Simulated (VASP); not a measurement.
# BaFeO3 (Pm-3m) in VASP: further runs

The runs below take BaFeO3 through single point, with PBEsol+U.

Everything below comes from runs of VASP 6.6.1. Logs are shortened: lines on timing, memory, paths and dates and some standing lists are left out, and cuts for length are marked.

## (1) The crystal as given

Symmetry: Pm-3m, No. 221, cubic system. Conventional cell: a = 4.020 Å, b = 4.020 Å, c = 4.020 Å, α = 90.00°, β = 90.00°, γ = 90.00°. Around Ba (site symmetry m-3m) lie 12 O at 2.84 Å. Fe (site symmetry m-3m) is surrounded by 6 O at 2.01 Å. O (site symmetry 4/mmm) is surrounded by 2 Fe at 2.01 Å.

## (2) Single point, PBEsol+U, collinear spin, typed start

INCAR

```
SYSTEM = BaFeO3
PREC = Accurate ; ENCUT = 520
EDIFF = 1E-6 ; ISMEAR = -1
SIGMA = 0.15 ; LREAL = .FALSE.
LASPH = .TRUE. ; NELM = 150
ALGO = Normal ; ISIF = 2
LWAVE = .FALSE. ; LCHARG = .FALSE.
ISPIN = 2 ; MAGMOM = 0 3.5 0 0 0
LORBIT = 11 ; LMAXMIX = 4
LDAU = .TRUE. ; LDAUTYPE = 1
LDAUL = -1 2 -1 ; LDAUU = 0 6.9 0
LDAUJ = 0 0.9 0 ; LDAUPRINT = 1
GGA = PS ; NBANDS = 30
```

KPOINTS

```
regular mesh
0
G
  2 2 2
  0 0 0
```

POSCAR

```
BaFeO3
1.0
    4.0200000000      0.0000000000      0.0000000000
    0.0000000000      4.0200000000      0.0000000000
    0.0000000000      0.0000000000      4.0200000000
Ba Fe O
1 1 3
Direct
    0.0000000000      0.0000000000      0.0000000000
    0.5000000000      0.5000000000      0.5000000000
    0.5000000000      0.5000000000      0.0000000000
    0.0000000000      0.5000000000      0.5000000000
    0.5000000000      0.0000000000      0.5000000000
```

Potentials or basis: VASP PAW PBE potentials, release 64 (Ba_sv, Fe, O).

Launch:

```
cat potpaw_PBE.64/Ba_sv/POTCAR potpaw_PBE.64/Fe/POTCAR potpaw_PBE.64/O/POTCAR > POTCAR
mpirun -np 1 vasp_std > vasp.out
```

OUTCAR:

```text
SYSTEM = BaFeO3
   PREC = Accurate
   ENCUT = 520
   EDIFF = 1E-6
   ISMEAR = -1
   LREAL = .FALSE.
   LASPH = .TRUE.
   NELM = 150
   ISIF = 2
   ISPIN = 2
   LORBIT = 11
   GGA = PS

 ion  position               nearest neighbor table
   1  0.000  0.000  0.000-   3 2.84   4 2.84   5 2.84   4 2.84   5 2.84   3 2.84   4 2.84   4 2.84
                             3 2.84   5 2.84   5 2.84   3 2.84   2 3.48   2 3.48   2 3.48   2 3.48
   2  0.500  0.500  0.500-   3 2.01   4 2.01   5 2.01   3 2.01   5 2.01   4 2.01   1 3.48   1 3.48
                             1 3.48   1 3.48   1 3.48   1 3.48   1 3.48   1 3.48
   3  0.500  0.500  0.000-   2 2.01   2 2.01   1 2.84   1 2.84   1 2.84   1 2.84
   4  0.000  0.500  0.500-   2 2.01   2 2.01   1 2.84   1 2.84   1 2.84   1 2.84
   5  0.500  0.000  0.500-   2 2.01   2 2.01   1 2.84   1 2.84   1 2.84   1 2.84

  LATTYP: Found a simple cubic cell.
 ALAT       =     4.0200000000

  Lattice vectors:

 A1 = (   4.0200000000,   0.0000000000,   0.0000000000)
 A2 = (   0.0000000000,   4.0200000000,   0.0000000000)
 A3 = (   0.0000000000,   0.0000000000,   4.0200000000)

Analysis of symmetry for initial positions (statically):
=====================================================================
 Subroutine PRICEL returns:
 Original cell was already a primitive cell.

 Routine SETGRP: Setting up the symmetry group for a
 simple cubic supercell.

 Subroutine GETGRP returns: Found 48 space group operations
 (whereof 48 operations were pure point group operations)
 out of a pool of 48 trial point group operations.

The static configuration has the point symmetry O_h .

Analysis of symmetry for dynamics (positions and initial velocities):
=====================================================================
 Subroutine PRICEL returns:
 Original cell was already a primitive cell.

 Routine SETGRP: Setting up the symmetry group for a
 simple cubic supercell.

 Subroutine GETGRP returns: Found 48 space group operations
 (whereof 48 operations were pure point group operations)
 out of a pool of 48 trial point group operations.

The dynamic configuration has the point symmetry O_h .

Analysis of structural, dynamic, and magnetic symmetry:
=====================================================================
 Subroutine PRICEL returns:
 Original cell was already a primitive cell.

 Routine SETGRP: Setting up the symmetry group for a
 simple cubic supercell.

 Subroutine GETGRP returns: Found 48 space group operations
 (whereof 48 operations were pure point group operations)
 out of a pool of 48 trial point group operations.

The overall configuration has the point symmetry O_h .

 Subroutine INISYM returns: Found 48 space group operations
 (whereof 48 operations are pure point group operations),
 and found     1 'primitive' translations

----------------------------------------------------------------------------------------

                                     Primitive cell

  volume of cell :      64.9648

  direct lattice vectors                    reciprocal lattice vectors
     4.020000000  0.000000000  0.000000000     0.248756219  0.000000000  0.000000000
     0.000000000  4.020000000  0.000000000     0.000000000  0.248756219  0.000000000
     0.000000000  0.000000000  4.020000000     0.000000000  0.000000000  0.248756219

  length of vectors
     4.020000000  4.020000000  4.020000000     0.248756219  0.248756219  0.248756219

  position of ions in fractional coordinates (direct lattice)
     0.000000000  0.000000000  0.000000000
     0.500000000  0.500000000  0.500000000
     0.500000000  0.500000000  0.000000000
     0.000000000  0.500000000  0.500000000
     0.500000000  0.000000000  0.500000000

  ion indices of the primitive-cell ions
   primitive index   ion index
                 1           1
                 2           2
                 3           3
                 4           4
                 5           5

----------------------------------------------------------------------------------------

 KPOINTS: regular mesh

Automatic generation of k-mesh.
 Grid dimensions read from file:
 generate k-points for:    2    2    2

 Generating k-lattice:

  Cartesian coordinates                     Fractional coordinates (reciprocal lattice)
     0.124378109  0.000000000  0.000000000     0.500000000  0.000000000  0.000000000
[... 30 lines left out ...]
   ISTART =      0    job   : 0-new  1-cont  2-samecut
   ICHARG =      2    charge: 1-file 2-atom 10-const
   ISPIN  =      2    spin polarized calculation?
   LNONCOLLINEAR =      F non collinear calculations
   LSORBIT =      F    spin-orbit coupling
   LASPH  =      T    aspherical Exc in radial PAW
   ENCUT  =  520.0 eV  38.22 Ry    6.18 a.u.   7.47  7.47  7.47*2*pi/ulx,y,z
   NELM   =    150;   NELMIN=  2; NELMDL= -5     # of ELM steps
   EDIFF  = 0.1E-05   stopping-criterion for ELM
   LREAL  =      F    real-space projection
   EDIFFG = 0.1E-04   stopping-criterion for IOM
   NSW    =      0    number of steps for IOM
   IBRION =     -1    ionic relax: 0-MD 1-quasi-New 2-CG
   NFREE  =      0    steps in history (QN), initial steepest desc. (CG)
   ISIF   =      2    stress and relaxation
   ISYM   =      2    0-nonsym 1-usesym 2-fastsym
   POTIM  = 0.5000    time-step for ionic-motion
   TEBEG  =    0.0;   TEEND  =   0.0 temperature during run
   PSTRESS=    0.0 pullay stress
   NELECT =      36.0000    total number of electrons
   NUPDOWN=      -1.0000    fix difference up-down
   EMIN   =  10.00;   EMAX   =-10.00  energy-range for DOS
   EFERMI =   0.00;   METHOD = LEGACY
   ISMEAR =    -1;   SIGMA  =   0.15  broadening in eV -4-tet -1-fermi 0-gaus
   EFERMI_NEDOS =   21; number of points for ismear=-14 and -15
   IALGO  =     38    algorithm
   IMIX   =      4    mixing-type and parameters
     AMIX     =   0.40;   BMIX     =  1.00
     AMIX_MAG =   1.60;   BMIX_MAG =  1.00
  volume/ion in A,a.u.               =      12.99        87.68
  Fermi-wavevector in a.u.,A,eV,Ry     =   1.344672  2.541061 24.601267  1.808142
  Thomas-Fermi vector in A             =   2.472647
   LORBIT       =     11    0 simple, 1 ext, 2 COOP (PROOUT), +10 PAW based schemes
 LDA+U is selected, type is set to LDAUTYPE =  1
   angular momentum for each species LDAUL =    -1    2   -1
   U (eV)           for each species LDAUU =   0.0  6.9  0.0
   J (eV)           for each species LDAUJ =   0.0  0.9  0.0
   GGA     = PS    functional components
   LHFCALC =     F    Hartree Fock is set to
   AEXX    =    0.0000 exact exchange contribution
   IVDW    =     0    specifies the selected vdW correction
   LEPSILON=     F    determine dielectric tensor
   LRPA    =     F    only Hartree local field effects (RPA)
 spin polarized calculation
  energy-cutoff  :      520.00
  volume of cell :       64.96
 maximum number of plane-waves:      1750
 NGX is ok and might be reduce to    30
   NGX = 15   NGY = 15   NGZ = 15

atom =   2  type =  2  l = 2

 onsite density matrix

spin component  1

  0.9928 -0.0000  0.0000  0.0000  0.0000
 -0.0000  0.9928 -0.0000  0.0000  0.0000
  0.0000 -0.0000  0.9798 -0.0000  0.0000
  0.0000  0.0000 -0.0000  0.9928  0.0000
  0.0000  0.0000  0.0000  0.0000  0.9798

spin component  2

  0.1139 -0.0000 -0.0000 -0.0000 -0.0000
 -0.0000  0.1139  0.0000 -0.0000 -0.0000
 -0.0000  0.0000  0.2208  0.0000 -0.0000
 -0.0000 -0.0000  0.0000  0.1139 -0.0000
 -0.0000 -0.0000 -0.0000 -0.0000  0.2208

 occupancies and eigenvectors

  o =  0.1139  v =  0.0000  0.0000  0.0000  0.0000  0.0000  0.0000  0.0521 -0.0000 -0.9986 -0.0000      0.0000  0.0000  0.0000  0.0000  0.0000  0.0000  0.0000  0.0000  0.0000  0.0000
  o =  0.1139  v =  0.0000  0.0000  0.0000  0.0000  0.0000  0.0000  0.9986  0.0000  0.0521 -0.0000      0.0000  0.0000  0.0000  0.0000  0.0000  0.0000  0.0000  0.0000  0.0000  0.0000
  o =  0.1139  v =  0.0000  0.0000  0.0000  0.0000  0.0000  1.0000  0.0000  0.0000  0.0000  0.0000      0.0000  0.0000  0.0000  0.0000  0.0000  0.0000  0.0000  0.0000  0.0000  0.0000
  o =  0.2208  v =  0.0000  0.0000  0.0000  0.0000  0.0000  0.0000 -0.0000 -0.0087  0.0000 -1.0000      0.0000  0.0000  0.0000  0.0000  0.0000  0.0000  0.0000  0.0000  0.0000  0.0000
  o =  0.2208  v =  0.0000  0.0000  0.0000  0.0000  0.0000  0.0000 -0.0000  1.0000 -0.0000 -0.0087      0.0000  0.0000  0.0000  0.0000  0.0000  0.0000  0.0000  0.0000  0.0000  0.0000
  o =  0.9798  v =  0.0000 -0.0000  0.0098  0.0000 -1.0000  0.0000  0.0000  0.0000  0.0000  0.0000      0.0000  0.0000  0.0000  0.0000  0.0000  0.0000  0.0000  0.0000  0.0000  0.0000
  o =  0.9798  v =  0.0000 -0.0000  1.0000 -0.0000  0.0098  0.0000  0.0000  0.0000  0.0000  0.0000      0.0000  0.0000  0.0000  0.0000  0.0000  0.0000  0.0000  0.0000  0.0000  0.0000
  o =  0.9928  v =  1.0000  0.0000  0.0000  0.0000  0.0000  0.0000  0.0000  0.0000  0.0000  0.0000      0.0000  0.0000  0.0000  0.0000  0.0000  0.0000  0.0000  0.0000  0.0000  0.0000
  o =  0.9928  v =  0.0000 -0.7743 -0.0000 -0.6329  0.0000  0.0000  0.0000  0.0000  0.0000  0.0000      0.0000  0.0000  0.0000  0.0000  0.0000  0.0000  0.0000  0.0000  0.0000  0.0000
  o =  0.9928  v =  0.0000  0.6329  0.0000 -0.7743 -0.0000  0.0000  0.0000  0.0000  0.0000  0.0000      0.0000  0.0000  0.0000  0.0000  0.0000  0.0000  0.0000  0.0000  0.0000  0.0000

 number of electron      35.9999990 magnetization       4.7254632

 Free energy of the ion-electron system (eV)
  ---------------------------------------------------
  ext. energy  EPLUGINS =         0.00000000
  ---------------------------------------------------
  free energy    TOTEN  =       -33.12049395 eV

  energy without entropy =      -32.97326700  energy(sigma->0) =      -33.04688047

 E-fermi :   2.7035     XC(G=0): -11.3259

 val. band max:        2.6969733039   @ k =   0.5000   0.5000   0.5000
 cond. band min:       3.1358031126   @ k =   0.5000   0.5000   0.0000
 fundamental gap:      0.4388298087
 Fermi energy:         2.7034631672

 spin component 1

 k-point     1 :       0.0000    0.0000    0.0000
  band No.  band energies     occupation
      1     -22.2005      1.00000
      2     -14.7812      1.00000
      3     -14.0009      1.00000
      4     -14.0009      1.00000
      5      -7.4040      1.00000
      6      -7.4040      1.00000
[... 121 lines left out ...]
     29      16.8988      0.00000
     30      16.8988      0.00000
 Fermi energy:         2.7034631672

 spin component 2

 k-point     1 :       0.0000    0.0000    0.0000
  band No.  band energies     occupation
      1     -22.1921      1.00000
      2     -14.4978      1.00000
      3     -13.3530      1.00000
      4     -13.3530      1.00000
      5      -7.3810      1.00000
      6      -7.3810      1.00000
[... 121 lines left out ...]
     29      17.3922      0.00000
     30      17.3922      0.00000

------------------------ aborting loop because EDIFF is reached ----------------------------------------

  FORCE on cell =-STRESS in cart. coord.  units (eV):
  Direction    XX          YY          ZZ          XY          YZ          ZX
  --------------------------------------------------------------------------------------
  -------------------------------------------------------------------------------------
  Total       -1.7094003     -1.7094003     -1.7094003      0.0000000      0.0000000     -0.0000000
  in kB      -42.1576318    -42.1576318    -42.1576318      0.0000000      0.0000000     -0.0000000
  external PRESSURE =     -42.1576318 kB  Pullay stress =       0.0000000 kB

 VOLUME and BASIS-vectors are now :
 -----------------------------------------------------------------------------
  energy-cutoff  :      520.00
  volume of cell :       64.96
      direct lattice vectors                 reciprocal lattice vectors
     4.020000000  0.000000000  0.000000000     0.248756219  0.000000000  0.000000000
     0.000000000  4.020000000  0.000000000     0.000000000  0.248756219  0.000000000
     0.000000000  0.000000000  4.020000000     0.000000000  0.000000000  0.248756219

 POSITION                                       TOTAL-FORCE (eV/Angst)
 -----------------------------------------------------------------------------------
      0.00000      0.00000      0.00000         0.000000      0.000000      0.000000
      2.01000      2.01000      2.01000         0.000000      0.000000      0.000000
      2.01000      2.01000      0.00000         0.000000      0.000000      0.000000
      0.00000      2.01000      2.01000         0.000000      0.000000      0.000000
      2.01000      0.00000      2.01000         0.000000      0.000000      0.000000
 -----------------------------------------------------------------------------------
    total drift:                                0.000000      0.000000     -0.000000

  FREE ENERGIE OF THE ION-ELECTRON SYSTEM (eV)
  ---------------------------------------------------
  free  energy   TOTEN  =       -33.1204939451 eV

  energy  without entropy=      -32.9732669977  energy(sigma->0) =      -33.04688047

 total charge

# of ion       s       p       d       tot
------------------------------------------
    1        2.001   5.638   0.304   7.943
    2        0.387   0.615   5.698   6.701
    3        1.559   3.388   0.000   4.946
    4        1.559   3.388   0.000   4.946
    5        1.559   3.388   0.000   4.946
--------------------------------------------------
tot          7.065  16.417   6.001  29.483

 magnetization (x)

# of ion       s       p       d       tot
------------------------------------------
    1       -0.000   0.003   0.000   0.003
    2        0.047   0.024   4.149   4.220
    3        0.011   0.123   0.000   0.135
    4        0.011   0.123   0.000   0.135
    5        0.011   0.123   0.000   0.135
--------------------------------------------------
tot          0.081   0.397   4.149   4.628
```

It took 25 s on 1 thread of Intel Xeon Platinum 8488C (Sapphire Rapids), shared host; peak memory 0.19 GiB.

What came out:

```
Free energy                                           : -33.1205 eV
Pressure                                              : -4.2 GPa
Band gap on the k mesh                                : none (metal or under the smearing width)
Net moment                                            : 4.73 μB per cell
Site moments                                          : Ba +0.00; Fe +4.22; O +0.14 μB
Valence electrons inside the program's atomic spheres : Ba 7.94; Fe 6.70; O 4.95
```

Eigenvalues of the final occupation matrices:
```tsv
site	spin	trace	eigenvalues
site 2 d	1	4.94	0.98 0.98 0.99 0.99 0.99
site 2 d	2	0.78	0.11 0.11 0.11 0.22 0.22
```

Caveat: the k mesh is coarse (spacing up to 0.78 Å⁻¹), so the values aren't converged; the PAW data sets were made with another functional, which shifts forces and pressure a little; a cell with one magnetic atom can't hold antiferromagnetic order, which such compounds often take.

## (3) Single point, PBEsol+U, collinear spin, typed start

INCAR

```
SYSTEM = BaFeO3
PREC = Accurate
ENCUT = 520
EDIFF = 1E-6
ISMEAR = -1
SIGMA = 0.15
LREAL = .False.
LASPH = .True.
NELM = 150
ALGO = Normal
ISIF = 2
LWAVE = .False.
LCHARG = .False.
ISPIN = 2
MAGMOM = 0 3.5 0 0 0
LORBIT = 11
LMAXMIX = 4
LDAU = .True.
LDAUTYPE = 1
LDAUL = -1 2 -1
LDAUU = 0 6.9 0
LDAUJ = 0 0.9 0
LDAUPRINT = 1
GGA = PS
NBANDS = 30
```

KPOINTS

```
regular mesh
0
Gamma
  3 3 3
  0 0 0
```

POSCAR is that of step 2.

Potentials or basis: VASP PAW PBE potentials, release 64 (Ba_sv, Fe, O).

Launch:

```
cat potpaw_PBE.64/Ba_sv/POTCAR potpaw_PBE.64/Fe/POTCAR potpaw_PBE.64/O/POTCAR > POTCAR
mpirun -np 1 vasp_std > vasp.out
```

Wall time 30 s (1 thread of Intel Xeon Platinum 8488C (Sapphire Rapids), shared host); peak memory 0.19 GiB.

Results (log left out):

- Free energy: -33.1405 eV
- Pressure: -4.9 GPa
- Band gap on the k mesh: none (metal or under the smearing width)
- Net moment: 4.26 μB per cell
- Site moments: Ba +0.01; Fe +4.22; O +0.01 μB
- Valence electrons inside the program's atomic spheres: Ba 7.95; Fe 6.73; O 4.94

Levels at points of the mesh, in eV from the Fermi level:
Spin up:
```
           k point  band 16  band 17  band 18  band 19  band 20  band 21  band 22  band 23  band 24  band 25
(0.00, 0.00, 0.00)    -1.11    -1.11    -1.11    -0.26    -0.26    -0.26     5.05     5.05     6.09     7.80
```
Spin down:
| k point | band 13 | band 14 | band 15 | band 16 | band 17 | band 18 | band 19 | band 20 |
| --- | --- | --- | --- | --- | --- | --- | --- | --- |
| (0.00, 0.00, 0.00) | -1.02 | -0.22 | -0.22 | -0.22 | 1.59 | 1.59 | 1.59 | 1.63 |

Eigenvalues of the final occupation matrices:
```tsv
site	spin	trace	eigenvalues
site 2 d	1	4.97	0.99 0.99 0.99 1.00 1.00
site 2 d	2	0.81	0.10 0.10 0.10 0.25 0.25
```

Caveat: the k mesh is coarse (spacing up to 0.52 Å⁻¹), so the values aren't converged; the PAW data sets were made with another functional, which shifts forces and pressure a little; a cell with one magnetic atom can't hold antiferromagnetic order, which such compounds often take. The state reached can hang on the start; a lower one may exist.

## (4) Single point, PBEsol+U, collinear spin, typed start

INCAR

```
  PREC = Accurate
  ENCUT = 520
  EDIFF = 1E-6
  ISMEAR = -1
  SIGMA = 0.15
  LREAL = False
  LASPH = True
  NELM = 150
  ALGO = Normal
  ISIF = 2
  LWAVE = False
  LCHARG = False
  ISPIN = 2
  MAGMOM = 0 3.5 0 0 0
  LORBIT = 11
  LMAXMIX = 4
  LDAU = True
  LDAUTYPE = 1
  LDAUL = -1 2 -1
  LDAUU = 0 6.9 0
  LDAUJ = 0 0.9 0
  LDAUPRINT = 1
  GGA = PS
  NBANDS = 30
```

KPOINTS

```
regular mesh
0
Gamma
  4 4 4
```

POSCAR is that of step 3.

Launch:

```
cat potpaw_PBE.64/Ba_sv/POTCAR potpaw_PBE.64/Fe/POTCAR potpaw_PBE.64/O/POTCAR > POTCAR
mpirun -np 1 vasp_std > vasp.out
```

It took 53 s on 1 thread of Intel Xeon Platinum 8488C (Sapphire Rapids), shared host; peak memory 0.2 GiB.

It converged, with:

```
Free energy                                           : -33.1535 eV
Pressure                                              : -4.3 GPa
Band gap on the k mesh                                : none (metal or under the smearing width)
Net moment                                            : 4.45 μB per cell
Site moments                                          : Ba +0.00; Fe +4.23; O +0.06 μB
Valence electrons inside the program's atomic spheres : Ba 7.95; Fe 6.75; O 4.94
```

Levels at points of the mesh, in eV from the Fermi level:
Spin up:
| k point | band 17 | band 18 | band 19 | band 20 | band 21 | band 22 | band 23 | band 24 |
| --- | --- | --- | --- | --- | --- | --- | --- | --- |
| (0.00, 0.00, 0.00) | -1.09 | -1.09 | -0.24 | -0.24 | -0.24 | 5.11 | 5.11 | 6.17 |
| (0.50, 0.00, 0.00) | -1.50 | -0.95 | -0.95 | -0.82 | -0.82 | 7.06 | 7.59 | 8.36 |
| (0.50, 0.50, 0.00) | -1.55 | -0.95 | -0.95 | -0.15 | 0.77 | 7.79 | 8.15 | 9.65 |
| (0.50, 0.50, 0.50) | -0.06 | -0.06 | -0.06 | 0.78 | 0.78 | 6.55 | 6.55 | 6.55 |
Spin down:
| k point | band 12 | band 13 | band 14 | band 15 | band 16 | band 17 | band 18 | band 19 | band 20 | band 21 |
| --- | --- | --- | --- | --- | --- | --- | --- | --- | --- | --- |
| (0.00, 0.00, 0.00) | -0.91 | -0.91 | -0.10 | -0.10 | -0.10 | 1.81 | 1.81 | 1.83 | 1.83 | 1.83 |
| (0.50, 0.00, 0.00) | -1.73 | -1.43 | -1.43 | -0.81 | -0.81 | 1.82 | 1.92 | 2.92 | 2.92 | 3.19 |
| (0.50, 0.50, 0.00) | -2.25 | -2.25 | -0.77 | -0.77 | 0.05 | 2.35 | 2.91 | 2.91 | 3.14 | 4.84 |
| (0.50, 0.50, 0.50) | -1.96 | -1.96 | 0.13 | 0.13 | 0.13 | 3.32 | 3.32 | 3.32 | 4.84 | 4.84 |

Eigenvalues of the final occupation matrices:
```
    site  spin  trace               eigenvalues
site 2 d     1   4.99  0.99 0.99 0.99 1.00 1.00
site 2 d     2   0.82  0.10 0.10 0.10 0.26 0.26
```

Caveat: the k mesh is coarse (spacing up to 0.39 Å⁻¹), so the values aren't converged; the PAW data sets were made with another functional, which shifts forces and pressure a little; a cell with one magnetic atom can't hold antiferromagnetic order, which such compounds often take.

[end of part 1 of 2]
